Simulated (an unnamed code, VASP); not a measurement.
# Sb2Au in two plane-wave programs

Wanted: the spread between two codes on one cell, functional and k mesh. The cell is taken from a series of VASP runs on this material, whose earlier steps may have relaxed, scaled or displaced it; both programs get it as it stands.

Calculated with the unnamed code; plane waves, with VASP 6.6.1 beside it; band structure at PBE, spin-orbit coupling.

## (1) The structure

The structure is cubic, space group Fm-3m (No. 225). The conventional cell has a = 6.656 Å, b = 6.656 Å, c = 6.656 Å, α = 90.00°, β = 90.00°, γ = 90.00°. Nearest to Sb lie 4 Au at 2.88 Å. Nearest to Au lie 8 Sb at 2.88 Å. Farther neighbours are not listed.

## (2) the unnamed code: band structure, PBE, spin-orbit coupling

The unnamed code runs on its fully relativistic PAW (standard-fr) files.

A single point gives forces, pressure and levels at one fixed geometry, so differences don't come from the geometry; what else differs is listed under the comparison.

Input file input.yaml:

```yaml
crystal:
  lattice:
    - [0.0, 3.328, 3.328]
    - [3.328, 0.0, 3.328]
    - [3.328, 3.328, 0.0]
  atoms:
    - { symbol: Sb, position: [0.25, 0.25, 0.25] }
    - { symbol: Sb, position: [0.75, 0.75, 0.75] }
    - { symbol: Au, position: [0.0, 0.0, 0.0] }
hamiltonian:
  xc: pbe
  pseudopotentials: { kind: paw_fr }
magnetization:
  noncollinear: true
  spin_orbit: true
kpoints:
  mp_grid: { grid: [8, 8, 8] }
  band_path:
    path:
      - [0.0, 0.0, 0.0]
      - [0.16667, 0.0, 0.16667]
      - [0.33333, 0.0, 0.33333]
      - [0.5, 0.0, 0.5]
      - [0.5, 0.08333, 0.58333]
      - [0.5, 0.18333, 0.68333]
      - [0.5, 0.25, 0.75]
      - [0.45, 0.3, 0.75]
      - [0.40833, 0.34167, 0.75]
      - [0.35, 0.35, 0.7]
      - [0.225, 0.225, 0.45]
      - [0.075, 0.075, 0.15]
      - [0.03333, 0.03333, 0.03333]
      - [0.23333, 0.23333, 0.23333]
      - [0.4, 0.4, 0.4]
      - [0.51667, 0.46667, 0.51667]
      - [0.55833, 0.38333, 0.55833]
      - [0.60833, 0.28333, 0.60833]
      - [0.60833, 0.25, 0.64167]
      - [0.55833, 0.25, 0.69167]
      - [0.51667, 0.25, 0.73333]
      - [0.5, 0.3, 0.7]
      - [0.5, 0.38333, 0.61667]
      - [0.5, 0.48333, 0.51667]
      - [0.475, 0.475, 0.55]
      - [0.425, 0.425, 0.65]
      - [0.38333, 0.38333, 0.73333]
      - [0.59167, 0.18333, 0.59167]
      - [0.55, 0.1, 0.55]
      - [0.5, 0.0, 0.5]
    npoints: 1
scf:
  occupations: { method: gaussian, width: 0.02 }
  n_extra_bands: 14
output:
  forces: true
  stress: true
  eigenvalues: true
```

Started as:

```bash
$ dft run input.yaml --threads 2 --pin off --max-ram 4608MiB --backend cpu --events-out ev --progress --plain --runs-dir out
```

Numbers of over 12 decimals in the logs are rounded to 6 here.

The log of the run:

```text
scf.n_extra_bands = 14 over 49 filled bands (N_el = 49.0): the run solves 63 bands
Engine: dft, aarch64-unknown-linux-gnu
Pseudopotentials: kind: paw_fr
Pseudopotential: Sb, paw_fr, valence charge 15, recommended cutoff 420 eV (normal), Sb.paw#standard-fr
Pseudopotential: Au, paw_fr, valence charge 19, recommended cutoff 420 eV (normal), Au.paw#standard-fr
Functional definition: PBE
  parameter kappa = 0.804
  parameter beta = 0.066725
  exchange = pbe_x(kappa = kappa, mu = beta*pi^2/3)
  correlation = pbe_c(beta = beta)
non-collinear run that drives no moment, with spin-orbit: no starting moment large enough to seed its density (crystal.atoms[].spin), no starting occupations that ask for one, no magnetisation constraint and no magnetic field, so the semilocal B_xc is pinned to zero
Crystal: 3 atoms, lattice volume = 73.719 Å³
Basis set: ecut = 420 eV, 1459 PW (Γ), exchange–correlation on 64×64×64 points (8 copies of the dense FFT grid, shifted against one another)
Bands: 63, of which v1, the nominal top of the filled ones, is band 49 counted from 1 (48 counted from 0)
Symmetry: 48 space group operations + 48 with time reversal
Magnetic group: BNS 225.117 (UNI 1619), of the structure as read, at distance tolerance 4.2e-5 Å
k-points: 29 of 512
Projection manifold: j_resolved (fully-relativistic pseudo-atomic orbitals)
Non-local potential: Sb, projectors of the file, l = 0: 2, l = 1: 4, l = 2: 4, l = 3: 4
Non-local potential: Au, projectors of the file, l = 0: 3, l = 1: 4, l = 2: 4, l = 3: 2
PAW form: soft (Blöchl's): semilocal exchange-correlation on the pseudo side does not see the compensation charge
PAW one-centre angular grid: Sb, 590 points (default); XC on 96 Gauss nodes
PAW one-centre angular grid: Au, 590 points (default); XC on 64 Gauss nodes
Initial density: superposition of atomic densities (chi_scale 0.1, normalization cell, long waves kept (reshape's long-wave potential 0.00 eV rms))
Initial wavefunctions: pseudopotential atomic-orbital guess
Functional: x = pbe(κ = 0.804, μ = 0.219515), c = pbe(β = 0.066725)
SCF iter   1: F=—  HF=-26163.833488 eV  |F-HF|=—  |Δ(HF+E_count)|=         —  Δρ=1.25e-1  dr2=1.99e1  dr2_m=0.00e0 (ungated)  ethr=3.10e-3  |M|=0.00e0 ∫|m|=0.00e0 μB  |m|>n=0.0e0 m-floor=0.0e0 τ_xc=0.0e0  β_m=0.30  ⟨swp⟩=7.7  Hψ=8854  notcnv=0  defer=66
preconditioner: auto → none  [insulator: Δε(μ)=0.276 eV  Ē_g=8.994 eV  σ=0.020 eV  W_gap=0.52  n_scr=14 (ndim 8)  ℏωp=19.8 eV  f_vac=0.028  D(μ)=2.46/eV (n_scr^D=14)  ε∞_Penn≈5.9]
SCF iter   2: F=—  HF=-26160.855954 eV  |F-HF|=—  |Δ(HF+E_count)|=    2.98e0  Δρ=4.46e-2  dr2=2.28e0  dr2_m=0.00e0 (ungated)  ethr=3.10e-3  |M|=0.00e0 ∫|m|=0.00e0 μB  |m|>n=0.0e0 m-floor=0.0e0 τ_xc=0.0e0  β_m=0.26  ⟨swp⟩=3.9  Hψ=4420  notcnv=0  defer=219
SCF iter   3: F=—  HF=-26160.279989 eV  |F-HF|=—  |Δ(HF+E_count)|=   5.76e-1  Δρ=1.42e-2  dr2=1.51e-1  dr2_m=0.00e0 (ungated)  ethr=3.10e-3  |M|=0.00e0 ∫|m|=0.00e0 μB  |m|>n=0.0e0 m-floor=0.0e0 τ_xc=0.0e0  β_m=0.59  ⟨swp⟩=2.0  Hψ=2797  notcnv=0  defer=215
SCF iter   4: F=—  HF=-26160.305038 eV  |F-HF|=—  |Δ(HF+E_count)|=   2.50e-2  Δρ=1.34e-2  dr2=2.65e-1  dr2_m=0.00e0 (ungated)  ethr=3.07e-4  |M|=0.00e0 ∫|m|=0.00e0 μB  |m|>n=0.0e0 m-floor=0.0e0 τ_xc=0.0e0  β_m=0.59  ⟨swp⟩=3.0  Hψ=3754  notcnv=0  defer=217
SCF iter   5: F=—  HF=-26160.252952 eV  |F-HF|=—  |Δ(HF+E_count)|=   5.21e-2  Δρ=4.43e-3  dr2=3.15e-2  dr2_m=0.00e0 (ungated)  ethr=3.07e-4  |M|=0.00e0 ∫|m|=0.00e0 μB  |m|>n=0.0e0 m-floor=0.0e0 τ_xc=0.0e0  β_m=0.80  ⟨swp⟩=2.1  Hψ=2319  notcnv=0  defer=213
SCF iter   6: F=—  HF=-26160.245395 eV  |F-HF|=—  |Δ(HF+E_count)|=   7.56e-3  Δρ=5.52e-4  dr2=3.71e-4  dr2_m=0.00e0 (ungated)  ethr=6.43e-5  |M|=0.00e0 ∫|m|=0.00e0 μB  |m|>n=0.0e0 m-floor=0.0e0 τ_xc=0.0e0  β_m=0.71  ⟨swp⟩=2.2  Hψ=2441  notcnv=0  defer=213
SCF iter   7: F=—  HF=-26160.245335 eV  |F-HF|=—  |Δ(HF+E_count)|=   5.96e-5  Δρ=1.49e-4  dr2=2.92e-5  dr2_m=0.00e0 (ungated)  ethr=7.57e-7  |M|=0.00e0 ∫|m|=0.00e0 μB  |m|>n=0.0e0 m-floor=0.0e0 τ_xc=0.0e0  β_m=0.71  ⟨swp⟩=2.1  Hψ=2278  notcnv=0  defer=213
SCF iter   8: F=—  HF=-26160.245396 eV  |F-HF|=—  |Δ(HF+E_count)|=   6.11e-5  Δρ=1.52e-5  dr2=6.32e-8  dr2_m=0.00e0 (ungated)  ethr=2.04e-10  |M|=0.00e0 ∫|m|=0.00e0 μB  |m|>n=0.0e0 m-floor=0.0e0 τ_xc=0.0e0  β_m=0.75  ⟨swp⟩=12.1  Hψ=11188  notcnv=0
SCF iter   9: F=-26160.245396 eV  HF=-26160.245396 eV  |F-HF|=7.41e-9  |Δ(HF+E_count)|=  8.59e-10  Δρ=2.93e-6  dr2=9.01e-9  dr2_m=0.00e0 (ungated)  ethr=1.29e-10  |M|=0.00e0 ∫|m|=0.00e0 μB  |m|>n=0.0e0 m-floor=0.0e0 τ_xc=0.0e0  ⟨swp⟩=2.0  Hψ=5971  notcnv=0
SCF 1 converged in 9 iterations: F = -26160.245396 eV  dr2 = 9.01e-9
  greatest PAW one-centre occupation: 1.000 electrons in one spin orbital (limit 2), on the Au atom at site 2 (counted from 0), in its partial waves of l = 0
NSCF: frozen V_eff on 30 k-points
SCF converged after 9 iterations
Magnetization: |M| = 0.0000 μB,  M = (+0.0000, +0.0000, +0.0000) μB
Absolute magnetization: 0.0000 μB (∫|m|)
  site 0: m = (+0.0000, +0.0000, +0.0000) μB, |m| = 0.0000 μB  (R = 1.19 Å)
  site 1: m = (+0.0000, +0.0000, +0.0000) μB, |m| = 0.0000 μB  (R = 1.19 Å)
  site 2: m = (+0.0000, +0.0000, +0.0000) μB, |m| = 0.0000 μB  (R = 1.19 Å)
Free energy (F): -26160.245396 eV
Harris-Foulkes:  -26160.245396 eV  (|F-HF|=7.41e-9)
Internal energy: -26160.245285 eV  (E = F + TS)
E sigma→0 (E₀):  -26160.245341 eV
Entropy (-TS):   -0.000111 eV (-0.037 meV/atom)
Fermi energy:    13.789726 eV
--- Per-component energies (eV) ---
  E_band       = -609.134621
  E_kinetic    = 1021.630851
  E_local      = -5452.966619  (includes V_loc(G=0)·N_el)
  E_nonlocal   = 783.142469
  E_hartree    = 2425.305633
  E_xc         = -508.002397
  E_vxc        = -471.553834  (∫ρ·V_xc dr)
  E_paw        = -18887.883642  (= ΣΔE_a)
  E_vpaw       = -1339.992833  (= ΣTr[D̂ρ^β])
  E_aug_tail   = 0.001305  (compensation charges beyond the density's cutoff)
  E_ewald      = -5541.472885
  E_smearing   = -0.000111  (= −TS)
  E_closure    = 0.000000  (closes the sum)
  Σ components = -26160.245396   (vs F -26160.245396, Δ=0.00e0)
--- Forces (eV/Å), atoms counted from 1 ---
  atom   1  Sb    -0.00000000    -0.00000000    -0.00000000
  atom   2  Sb     0.00000000    -0.00000000     0.00000000
  atom   3  Au     0.00000000     0.00000000    -0.00000000
  max |Σ_I F_I| component: 4.29e-17 eV/Å
--- Stress (GPa, compression-positive) ---
        8.818453      -0.000000       0.000000
       -0.000000       8.818453       0.000000
       -0.000000      -0.000000       8.818453
  P = ⅓ Tr σ = 8.8185 GPa (88.185 kbar)
--- Band table (eV; the first three rows and the last of 29) ---
  k-point 0: bands = [... 45 lower, 13.4087, 13.5027, 13.5027, 13.5027, 13.5027, 14.6605, 14.6605, 14.6605, ... 10 higher]
  k-point 1: bands = [... 45 lower, 12.8063, 13.1420, 13.1420, 13.8744, 13.8744, 14.2021, 14.2021, 14.5681, ... 10 higher]
  k-point 2: bands = [... 45 lower, 11.9497, 12.4700, 12.4700, 13.3599, 13.3599, 14.1228, 14.1228, 14.2635, ... 10 higher]
  k-point 28: bands = [... 45 lower, 9.7957, 13.0638, 13.0638, 13.0854, 13.0854, 15.8023, 15.8023, 17.0092, ... 10 higher]
```

Wall time 42 s (2 threads of Arm Neoverse V1, shared host); peak memory 0.73 GiB.

The column dr2 measures how far the density is from self-consistency, as an energy; F and HF (Harris–Foulkes) agree once it is small.

## (3) VASP: band structure, PBE, spin-orbit coupling

The same cell, functional, mesh and smearing now go to VASP, with its own data sets and cutoff.

Lines of VASP's logs that name or quote its potential files are left out.

Input file INCAR:

```
SYSTEM = Sb2Au
PREC = Accurate
ENCUT = 400
EDIFF = 1E-06
NELM = 100
ISMEAR = 0
SIGMA = 0.02
LREAL = .FALSE.
ALGO = Normal
GGA = PE
LNONCOLLINEAR = .TRUE.
MAGMOM = 0 0 0 0 0 0 0 0 0
NBANDS = 32
GGA_COMPAT = .FALSE.
LASPH = .TRUE.
LSORBIT = .TRUE.
LMAXMIX = 4
LORBIT = 11
LWAVE = .FALSE.
LCHARG = .FALSE.
KPAR = 4
ISIF = 2
```

Input file POSCAR:

```
Sb2Au
1.0
    0.0000000000      3.3280000000      3.3280000000
    3.3280000000      0.0000000000      3.3280000000
    3.3280000000      3.3280000000      0.0000000000
Sb Au
2 1
Direct
    0.2500000000      0.2500000000      0.2500000000
    0.7500000000      0.7500000000      0.7500000000
    0.0000000000      0.0000000000      0.0000000000
```

Input file KPOINTS:

```
Automatic mesh
0
Gamma
8 8 8
0 0 0
```

Input file KPOINTS_OPT:

```
Line mode
16
Line-mode
Reciprocal
  0.00000000   0.00000000   0.00000000 GAMMA
  0.50000000   0.00000000   0.50000000 X

  0.50000000   0.00000000   0.50000000 X
  0.50000000   0.25000000   0.75000000 W

  0.50000000   0.25000000   0.75000000 W
  0.37500000   0.37500000   0.75000000 K

  0.37500000   0.37500000   0.75000000 K
  0.00000000   0.00000000   0.00000000 GAMMA

  0.00000000   0.00000000   0.00000000 GAMMA
  0.50000000   0.50000000   0.50000000 L

  0.50000000   0.50000000   0.50000000 L
  0.62500000   0.25000000   0.62500000 U

  0.62500000   0.25000000   0.62500000 U
  0.50000000   0.25000000   0.75000000 W

  0.50000000   0.25000000   0.75000000 W
  0.50000000   0.50000000   0.50000000 L

  0.50000000   0.50000000   0.50000000 L
  0.37500000   0.37500000   0.75000000 K

  0.62500000   0.25000000   0.62500000 U
  0.50000000   0.00000000   0.50000000 X
```

The projector-augmented-wave data sets are Sb and Au (PBE family, release 64).

Started as:

```bash
$ mpirun -np 4 vasp_ncl
```

The log of the run:

```text
[banner, memory and clock lines left out]
running    4 mpi-ranks, on    1 nodes
 distrk:  each k-point on    1 cores,    4 groups
 distr:  one band on    1 cores,    1 groups

 POSCAR found type information on POSCAR SbAu
 POSCAR found :  2 types and       3 ions
 LDA part: xc-table for (Slater+PW92), standard interpolation
 POSCAR, INCAR and KPOINTS ok, starting setup
 FFT: planning ... GRIDC
 FFT: planning ... GRID_SOFT
 FFT: planning ... GRID
 WAVECAR not read
 entering main loop
       N       E                     dE             d eps       ncg     rms          rms(c)
DAV:   1     0.101257464817E+03    0.10126E+03   -0.70676E+03  1864   0.899E+02
DAV:   2    -0.642361734126E+01   -0.10768E+03   -0.10194E+03  2136   0.194E+02
DAV:   3    -0.121972481941E+02   -0.57736E+01   -0.56327E+01  2272   0.462E+01
DAV:   4    -0.122721875489E+02   -0.74939E-01   -0.74808E-01  2064   0.572E+00
DAV:   5    -0.122732065537E+02   -0.10190E-02   -0.10190E-02  2264   0.740E-01    0.962E+00
DAV:   6    -0.116443978575E+02    0.62881E+00   -0.36222E+00  2008   0.204E+01    0.810E+00
DAV:   7    -0.115886496085E+02    0.55748E-01   -0.30804E-01  1920   0.565E+00    0.459E+00
DAV:   8    -0.115758711176E+02    0.12778E-01   -0.52614E-02  2080   0.183E+00    0.173E+00
DAV:   9    -0.115728697964E+02    0.30013E-02   -0.79888E-03  2056   0.932E-01    0.203E-01
DAV:  10    -0.115723263101E+02    0.54349E-03   -0.22994E-03  2104   0.471E-01    0.115E-01
DAV:  11    -0.115723885318E+02   -0.62222E-04   -0.33663E-04  2008   0.110E-01    0.792E-02
DAV:  12    -0.115723846386E+02    0.38931E-05   -0.20130E-05  2216   0.436E-02    0.301E-02
DAV:  13    -0.115723855927E+02   -0.95404E-06   -0.16733E-06  1864   0.888E-03
   1 F= -.11572386E+02 E0= -.11572344E+02  d E =-.834717E-04  mag=     0.0000    -0.0000     0.0000
 Start KPOINTS_OPT (optional k-point list driver)
k-point batch [1-29\160]
       N       E                     dE             ncg
DAV:   1     0.518702688717E+04   -0.58406E+04     1856
DAV:   2     0.205284916502E+04   -0.31342E+04     2128
DAV:   3     0.190241366300E+04   -0.15044E+03     2312
DAV:   4     0.190013462958E+04   -0.22790E+01     2136
DAV:   5     0.190009137478E+04   -0.43255E-01     2368
DAV:   6     0.190009051402E+04   -0.86076E-03     2168
DAV:   7     0.190009048294E+04   -0.31080E-04     2392
DAV:   8     0.190009048207E+04   -0.86791E-06     1672
[...]
k-point batch [146-160\160]
       N       E                     dE             ncg
DAV:   1     0.961531942702E+04   -0.56098E+04      960
DAV:   2     0.800557846889E+04   -0.16097E+04     1128
DAV:   3     0.794404891814E+04   -0.61530E+02     1192
DAV:   4     0.794341981640E+04   -0.62910E+00     1112
DAV:   5     0.794340804831E+04   -0.11768E-01     1248
DAV:   6     0.794340773643E+04   -0.31188E-03     1120
DAV:   7     0.794340772478E+04   -0.11651E-04     1240
DAV:   8     0.794340772435E+04   -0.43228E-06      896
```

(Part 1 of 2 ends here.)

[Lines on the potential files, build, host, timing and source positions are cut from VASP's logs without a mark.]

[Logs are printed without paths, hosts, clocks, repeated set-up lines and the standing remarks that a program may print on its own settings, such as how far it seeks lower states.]

[Hosts, paths, dates, database ids (printed as entryN), source tags and the programs' standing remarks are cut or masked in the printed files.]
